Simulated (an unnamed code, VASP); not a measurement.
**Cross-check of HfOs between VASP and the unnamed code**

Wanted: the spread between two codes on one cell, functional and k mesh. The cell is taken from a series of runs on this material, whose earlier steps may have relaxed, scaled, displaced or heated it; both programs get it as it stands.

Method: plane waves, with VASP 6.6.1 beside it; PBEsol, in the unnamed code.

### 1. Starting point

Symmetry: Pm-3m, No. 221, cubic system. The conventional cell has a = 3.225 Å, b = 3.225 Å, c = 3.225 Å, α = 90.00°, β = 90.00°, γ = 90.00°. Nearest to Hf lie 8 Os at 2.79 Å. Nearest to Os lie 8 Hf at 2.79 Å. Farther neighbours are not listed.

Coordinates:

```cif
data_structure
_symmetry_space_group_name_H-M 'P 1'
_symmetry_Int_Tables_number 1
_cell_length_a 3.2245
_cell_length_b 3.2245
_cell_length_c 3.2245
_cell_angle_alpha 90.000
_cell_angle_beta 90.000
_cell_angle_gamma 90.000
_cell_volume 33.53
loop_
_atom_site_label
_atom_site_type_symbol
_atom_site_fract_x
_atom_site_fract_y
_atom_site_fract_z
_atom_site_occupancy
Hf1 Hf 0.00000 0.00000 0.00000 1
Os2 Os 0.50000 0.50000 0.50000 1
```

### 2. The unnamed code: zone-centre phonons, PBEsol

The unnamed code runs on its PAW soft_1 files.

Second derivatives magnify differences that forces hide, and they need a tight electronic threshold.

File input.yaml:

```yaml
crystal:
  lattice:
    - [3.2245294961, 0.0, 0.0]
    - [0.0, 3.2245294961, 0.0]
    - [0.0, 0.0, 3.2245294961]
  atoms:
    - { symbol: Hf, position: [0.0, 0.0, 0.0] }
    - { symbol: Os, position: [0.5, 0.5, 0.5] }
kpoints:
  mp_grid: { grid: [16, 16, 16] }
hamiltonian:
  xc: pbesol
  pseudopotentials: { kind: paw, paw: { folder: soft_1 }, xc_functional: pbe }
scf:
  occupations: { method: methfessel_paxton, width: 0.2 }
output:
  eigenvalues: true
phonons:
  method: dfpt
  qmesh: [4, 4, 4]
  temperatures: { t_max: 1000, t_step: 50 }
  qpath:
    path:
      - [[0.0, 0.0, 0.0], [0.0, 0.5, 0.0], [0.5, 0.5, 0.0], [0.0, 0.0, 0.0], [0.5, 0.5, 0.5], [0.0, 0.5, 0.0]]
      - [[0.5, 0.5, 0.5], [0.5, 0.5, 0.0]]
    npoints: 10
```

Launch:

```sh
$ dft run input.yaml --threads 4 --pin off --max-ram 10240MiB --backend cpu --events-out ev --progress --plain --runs-dir out
```

Numbers of over 12 decimals in the logs are rounded to 6 here.

Output:

```text
Engine: dft, aarch64-unknown-linux-gnu
Pseudopotentials: kind: paw
Pseudopotential: Hf, paw, valence charge 26, recommended cutoff 420 eV (normal), soft_1/Hf.paw
Pseudopotential: Os, paw, valence charge 16, recommended cutoff 420 eV (normal), soft_1/Os.paw
Functional definition: PBEsol
  exchange = pbesol_x
  correlation = pbesol_c
Crystal: 2 atoms, lattice volume = 33.527 Å³
Basis set: ecut = 420 eV, 691 PW (Γ), exchange–correlation on 48×48×48 points (8 copies of the dense FFT grid, shifted against one another)
Bands: 26, of which v1, the nominal top of the filled ones, is band 21 counted from 1 (20 counted from 0)
Symmetry: 48 space group operations
k-points: 165 of 4096
Non-local potential: Hf, projectors of the file, l = 0: 3, l = 1: 2, l = 2: 2, l = 3: 3
Non-local potential: Os, projectors of the file, l = 0: 3, l = 1: 2, l = 2: 2, l = 3: 1
PAW form: soft (Blöchl's): semilocal exchange-correlation on the pseudo side does not see the compensation charge
PAW frozen core: Hf, regenerated for the run's functional, and the local potential with it (the file was generated under x = pbe(κ = 0.804, μ = 0.219515), c = pbe(β = 0.066725))
PAW frozen core: Os, regenerated for the run's functional, and the local potential with it (the file was generated under x = pbe(κ = 0.804, μ = 0.219515), c = pbe(β = 0.066725))
PAW one-centre angular grid: Hf, 590 points (default); XC on 64 Gauss nodes
PAW one-centre angular grid: Os, 590 points (default); XC on 64 Gauss nodes
Initial density: superposition of atomic densities (chi_scale 0.1, normalization cell, long waves kept (reshape's long-wave potential 0.00 eV rms))
Initial wavefunctions: pseudopotential atomic-orbital guess
Functional: x = pbesol(κ = 0.804, μ = 0.123457), c = pbesol(β = 0.046)
SCF iter   1: F=—  HF=-26855.059991 eV  |F-HF|=—  |Δ(HF+E_count)|=         —  Δρ=1.67e-1  dr2=1.63e1  ethr=3.10e-3  ⟨swp⟩=4.7  Hψ=15679  notcnv=0
preconditioner: auto → Kerker (q_TF=auto, 2.833 Å⁻¹)  [metal: Δε(μ)=0.028 eV  Ē_g=16.509 eV  σ=0.200 eV  W_gap=0.12  n_scr=18 (ndim 8)  ℏωp=36.3 eV  f_vac=0.000  D(μ)=0.88/eV (n_scr^D=6)]
SCF iter   2: F=—  HF=-26853.253897 eV  |F-HF|=—  |Δ(HF+E_count)|=    1.81e0  S|Δr|=    0.00e0  Δρ=9.27e-2  dr2=5.12e0  ethr=3.10e-3  ⟨swp⟩=2.9  Hψ=9271  notcnv=0  defer=115
SCF iter   3: F=—  HF=-26852.525068 eV  |F-HF|=—  |Δ(HF+E_count)|=   7.29e-1  S|Δr|=    0.00e0  Δρ=1.51e-2  dr2=1.19e-1  ethr=3.10e-3  ⟨swp⟩=2.2  Hψ=7375  notcnv=0  defer=115
SCF iter   4: F=—  HF=-26852.426244 eV  |F-HF|=—  |Δ(HF+E_count)|=   9.88e-2  S|Δr|=    0.00e0  Δρ=9.56e-3  dr2=2.71e-2  ethr=2.83e-4  ⟨swp⟩=2.1  Hψ=8711  notcnv=0  defer=81
SCF iter   5: F=—  HF=-26852.424285 eV  |F-HF|=—  |Δ(HF+E_count)|=   1.96e-3  S|Δr|=    0.00e0  Δρ=2.80e-3  dr2=1.70e-3  ethr=6.46e-5  ⟨swp⟩=2.0  Hψ=7571  notcnv=0  defer=81
SCF iter   6: F=—  HF=-26852.423884 eV  |F-HF|=—  |Δ(HF+E_count)|=   4.01e-4  S|Δr|=    0.00e0  Δρ=5.83e-4  dr2=4.97e-5  ethr=4.06e-6  ⟨swp⟩=2.0  Hψ=7327  notcnv=0  defer=81
SCF iter   7: F=—  HF=-26852.423853 eV  |F-HF|=—  |Δ(HF+E_count)|=   3.03e-5  S|Δr|=    0.00e0  Δρ=9.87e-5  dr2=2.17e-6  ethr=1.18e-7  ⟨swp⟩=2.3  Hψ=6680  notcnv=0  defer=81
SCF iter   8: F=—  HF=-26852.423862 eV  |F-HF|=—  |Δ(HF+E_count)|=   8.77e-6  S|Δr|=    0.00e0  Δρ=4.71e-5  dr2=7.92e-7  ethr=5.16e-9  ⟨swp⟩=2.2  Hψ=6797  notcnv=0  defer=81
SCF iter   9: F=—  HF=-26852.423862 eV  |F-HF|=—  |Δ(HF+E_count)|=   2.89e-7  S|Δr|=    0.00e0  Δρ=1.20e-5  dr2=3.65e-8  ethr=1.89e-9  ⟨swp⟩=2.0  Hψ=6296  notcnv=0  defer=81
SCF iter  10: F=—  HF=-26852.423862 eV  |F-HF|=—  |Δ(HF+E_count)|=   1.15e-8  S|Δr|=    0.00e0  Δρ=7.28e-7  dr2=8.34e-11  ethr=8.69e-11  ⟨swp⟩=2.1  Hψ=7179  notcnv=0  defer=81
SCF iter  11: F=-26852.423862 eV  HF=-26852.423862 eV  |F-HF|=0.00e0  |Δ(HF+E_count)|=  1.31e-10  S|Δr|=    0.00e0  Δρ=1.24e-7  dr2=2.77e-12  ethr=1.00e-12  ⟨swp⟩=9.5  Hψ=24345  notcnv=0
SCF 1 converged in 11 iterations: F = -26852.423862 eV  dr2 = 2.77e-12
  greatest PAW one-centre occupation: 1.000 electrons in one spin orbital (limit 2), on the Os atom at site 1 (counted from 0), in its partial waves of l = 0
Initial density: read from a saved state, or passed on in memory by an earlier SCF of this step, an earlier step, the calling program or the single point that the run made first
iter 1 solved again at ethr=4.59e-9 eV; its pass at ethr=3.10e-3 eV (dr2=1.93e-6 eV) is discarded
SCF iter   1: F=—  HF=-26852.423862 eV  |F-HF|=—  |Δ(HF+E_count)|=         —  Δρ=2.75e-7  dr2=2.24e-11  ethr=4.59e-9  ⟨swp⟩=4.4  Hψ=32935  notcnv=0
eigensolver tolerance schedule: the retry pair's looser diagonalisation over-reported the residual by 85983.30 of it (diagonalisation noise at 0.15 of the residual, at the tolerance the schedule requests for it); recorded, not acted on — ethr = c·dr2/N_el stays at c = 1.0e-1
preconditioner: auto → Kerker (q_TF=auto, 2.833 Å⁻¹)  [metal: Δε(μ)=0.082 eV  Ē_g=15.140 eV  σ=0.200 eV  W_gap=0.33  n_scr=18 (ndim 8)  ℏωp=36.3 eV  f_vac=0.000  D(μ)=0.28/eV (n_scr^D=0)]
SCF iter   2: F=-26852.423862 eV  HF=-26852.423862 eV  |F-HF|=0.00e0  |Δ(HF+E_count)|=   2.48e-7  S|Δr|=    0.00e0  Δρ=1.38e-7  dr2=4.06e-12  ethr=1.00e-12  ⟨swp⟩=5.1  Hψ=23393  notcnv=0
SCF 2 converged in 2 iterations: F = -26852.423862 eV  dr2 = 4.06e-12
[...]
NSCF: frozen V_eff on 2592 k-points
DFPT response loops at q = (0, 0, 0.25) (fractional): mixed as the last ones told, above
NSCF: frozen V_eff on 1458 k-points
DFPT response loops at q = (0, 0, -0.5) (fractional): mixed as the last ones told, above
NSCF: frozen V_eff on 4608 k-points
DFPT response loops at q = (0, 0.25, 0.25) (fractional): mixed as the last ones told, above
NSCF: frozen V_eff on 2592 k-points
DFPT response loops at q = (0, 0.25, -0.5) (fractional): mixed as the last ones told, above
NSCF: frozen V_eff on 1458 k-points
DFPT response loops at q = (0, -0.5, -0.5) (fractional): mixed as the last ones told, above
NSCF: frozen V_eff on 4352 k-points
DFPT response loops at q = (0.25, 0.25, 0.25) (fractional): mixed as the last ones told, above
NSCF: frozen V_eff on 4608 k-points
DFPT response loops at q = (0.25, 0.25, -0.5) (fractional): mixed as the last ones told, above
NSCF: frozen V_eff on 2592 k-points
DFPT response loops at q = (0.25, -0.5, -0.5) (fractional): mixed as the last ones told, above
NSCF: frozen V_eff on 810 k-points
DFPT response loops at q = (-0.5, -0.5, -0.5) (fractional): mixed as the last ones told, above
SCF converged after 11 iterations
Stability not checked: this state was not tested for a lower state beside it, because cold or Methfessel-Paxton smearing, or corrected tetrahedra, fill the levels in a way that the test cannot read (fill_not_monotonic; see scf.lower_state_search)
Free energy (F): -26852.423862 eV
Harris-Foulkes:  -26852.423862 eV  (|F-HF|=0.00e0)
Internal energy: -26852.424193 eV  (E = F + TS)
E sigma→0 (E₀):  -26852.423945 eV
Entropy (-TS):   0.000331 eV (0.165 meV/atom)
Fermi energy:    22.763648 eV
--- Per-component energies (eV) ---
  E_band       = 5.588433
  E_kinetic    = 902.973144
  E_local      = -6933.472621  (includes V_loc(G=0)·N_el)
  E_nonlocal   = 267.951366
  E_hartree    = 3294.160677
  E_xc         = -498.147675
  E_vxc        = -501.832757  (∫ρ·V_xc dr)
  E_paw        = -16493.214982  (= ΣΔE_a)
  E_vpaw       = -318.352589  (= ΣTr[D̂ρ^β])
  E_aug_tail   = 0.000555  (compensation charges beyond the density's cutoff)
  E_ewald      = -7394.173711
  E_core_change = 1.499054  (= ΣΔE_core)
  E_smearing   = 0.000331  (= −TS)
  E_closure    = 0.000000  (closes the sum)
  Σ components = -26852.423862   (vs F -26852.423862, Δ=0.00e0)
--- Band table (eV; the first three rows and the last of 165) ---
  k-point 0: bands = [... 17 lower, 17.3865, 21.2200, 21.2200, 21.2200, 25.3457, 25.3457, 28.9754, 28.9754, ... 1 higher]
  k-point 1: bands = [... 17 lower, 17.4562, 21.2075, 21.2075, 21.2493, 25.2202, 25.3853, 28.4220, 28.4220, ... 1 higher]
  k-point 2: bands = [... 17 lower, 17.6549, 21.1743, 21.1743, 21.3353, 24.8670, 25.4856, 27.4858, 27.4858, ... 1 higher]
  k-point 164: bands = [... 17 lower, 19.6055, 20.7298, 20.7298, 20.7298, 23.4701, 23.4701, 27.1637, 29.2337, ... 1 higher]
--- Phonons (Γ-DFPT): 2 representative perturbations + reference (Σ response iterations 6) ---
  ASR residual: 2.059e-5 → 0.000e0 eV/Å²; symmetrization residual: 1.115e-5 eV/Å²
  ASR residual per site (eV/Å²): 2.06e-5 3.40e-6
  Γ frequencies (cm⁻¹): 0.00 0.00 0.00 155.95 155.95 155.95
--- Phonons (arbitrary-q DFPT): 10 irreducible q on the 4×4×4 mesh ---
  q = [0.0000, 0.0000, 0.0000] (star 1, of the zone-centre solve; hermiticity 2.71e-6, symmetrization 2.40e-11): -0.00 0.00 0.00 155.95 155.95 155.95
  q = [0.0000, 0.0000, 0.2500] (star 6, 4 solved perturbations in 4032 linear systems a pass and spin channel, the states on 1296 of 4096 k-point pairs; hermiticity 2.41e-6, symmetrization 5.31e-13): 64.34 64.34 112.33 148.35 148.35 197.91
  q = [0.0000, 0.0000, -0.5000] (star 3, 4 solved perturbations in 2268 linear systems a pass and spin channel, the states on 729 of 4096 k-point pairs; hermiticity 7.92e-14, symmetrization 1.10e-12): 106.13 106.13 137.86 137.86 163.34 219.30
  q = [0.0000, 0.2500, 0.2500] (star 12, 4 solved perturbations in 7056 linear systems a pass and spin channel, the states on 2304 of 4096 k-point pairs; hermiticity 1.21e-6, symmetrization 1.11e-13): 87.46 89.33 144.35 145.04 174.37 177.88
  q = [0.0000, 0.2500, -0.5000] (star 12, 6 solved perturbations on 1296 of 4096 k-point pairs; hermiticity 1.16e-6, symmetrization 8.40e-14): 113.44 124.15 138.90 139.62 172.65 197.86
  q = [0.0000, -0.5000, -0.5000] (star 3, 4 solved perturbations in 2268 linear systems a pass and spin channel, the states on 729 of 4096 k-point pairs; hermiticity 2.17e-6, symmetrization 7.81e-13): 120.02 133.30 133.30 141.33 189.37 189.37
  q = [0.2500, 0.2500, 0.2500] (star 8, 2 solved perturbations on 2176 of 4096 k-point pairs; hermiticity 8.66e-7, symmetrization 2.53e-12): 110.78 110.78 154.59 163.43 168.78 168.78
  q = [0.2500, 0.2500, -0.5000] (star 12, 4 solved perturbations in 7056 linear systems a pass and spin channel, the states on 2304 of 4096 k-point pairs; hermiticity 1.02e-6, symmetrization 5.23e-13): 128.52 141.58 143.33 155.10 173.31 184.65
  q = [0.2500, -0.5000, -0.5000] (star 6, 4 solved perturbations in 4032 linear systems a pass and spin channel, the states on 1296 of 4096 k-point pairs; hermiticity 1.07e-6, symmetrization 6.86e-13): 145.21 145.21 147.36 160.98 184.60 184.60
  q = [-0.5000, -0.5000, -0.5000] (star 1, 2 solved perturbations on 405 of 4096 k-point pairs; hermiticity 3.64e-13, symmetrization 2.26e-12): 169.47 169.47 169.47 172.11 172.11 172.11
  sum rule: each row above includes the acoustic sum rule's correction from the zone centre's row sums; it moved no ω² by more than (0.18 cm⁻¹)²
  mesh force constants: q→R imaginary residual 1.53e-18; ASR residual 2.059e-5 → 0.000e0 eV/Å²; symmetrization residual 8.882e-15 eV/Å²
  interpolated dispersion: 62 rows × 6 modes
  density of states and harmonic sums: on the 20×20×20 q-mesh, interpolated from the force constants of a 4×4×4 supercell (no non-analytic term)
  largest difference from the sums on the solved wave vectors: F 1.27e-2 eV, S 1.67e-5 and C_V 4.01e-6 eV/K
  zero-point energy: 0.053972 eV/cell   skipped modes (ω ≤ 0): 3   left out of the sums: 6.25e-5 of the cell's modes: C_V's classical limit lies that fraction below 3 k_B per atom; for a crystal, a wire or a layer, F and S can be off by more, and a phonons.interpolated_qmesh denser along its periods is the remedy for the sampling
```

Run time: 15 min. Hardware: 4 threads of Arm Neoverse V1, shared host; peak memory 4.9 GiB.

(Continued in part 2 of 2.)

[Lines on the potential files, build, host, timing and source positions are cut from VASP's logs without a mark.]

[Logs are printed without paths, hosts, clocks, repeated set-up lines and the standing remarks that a program may print on its own settings, such as how far it seeks lower states.]

[Hosts, paths, dates, database ids (printed as entryN), source tags and the programs' standing remarks are cut or masked in the printed files.]

[VASP runs that did not converge can be left out without a line of their own.]
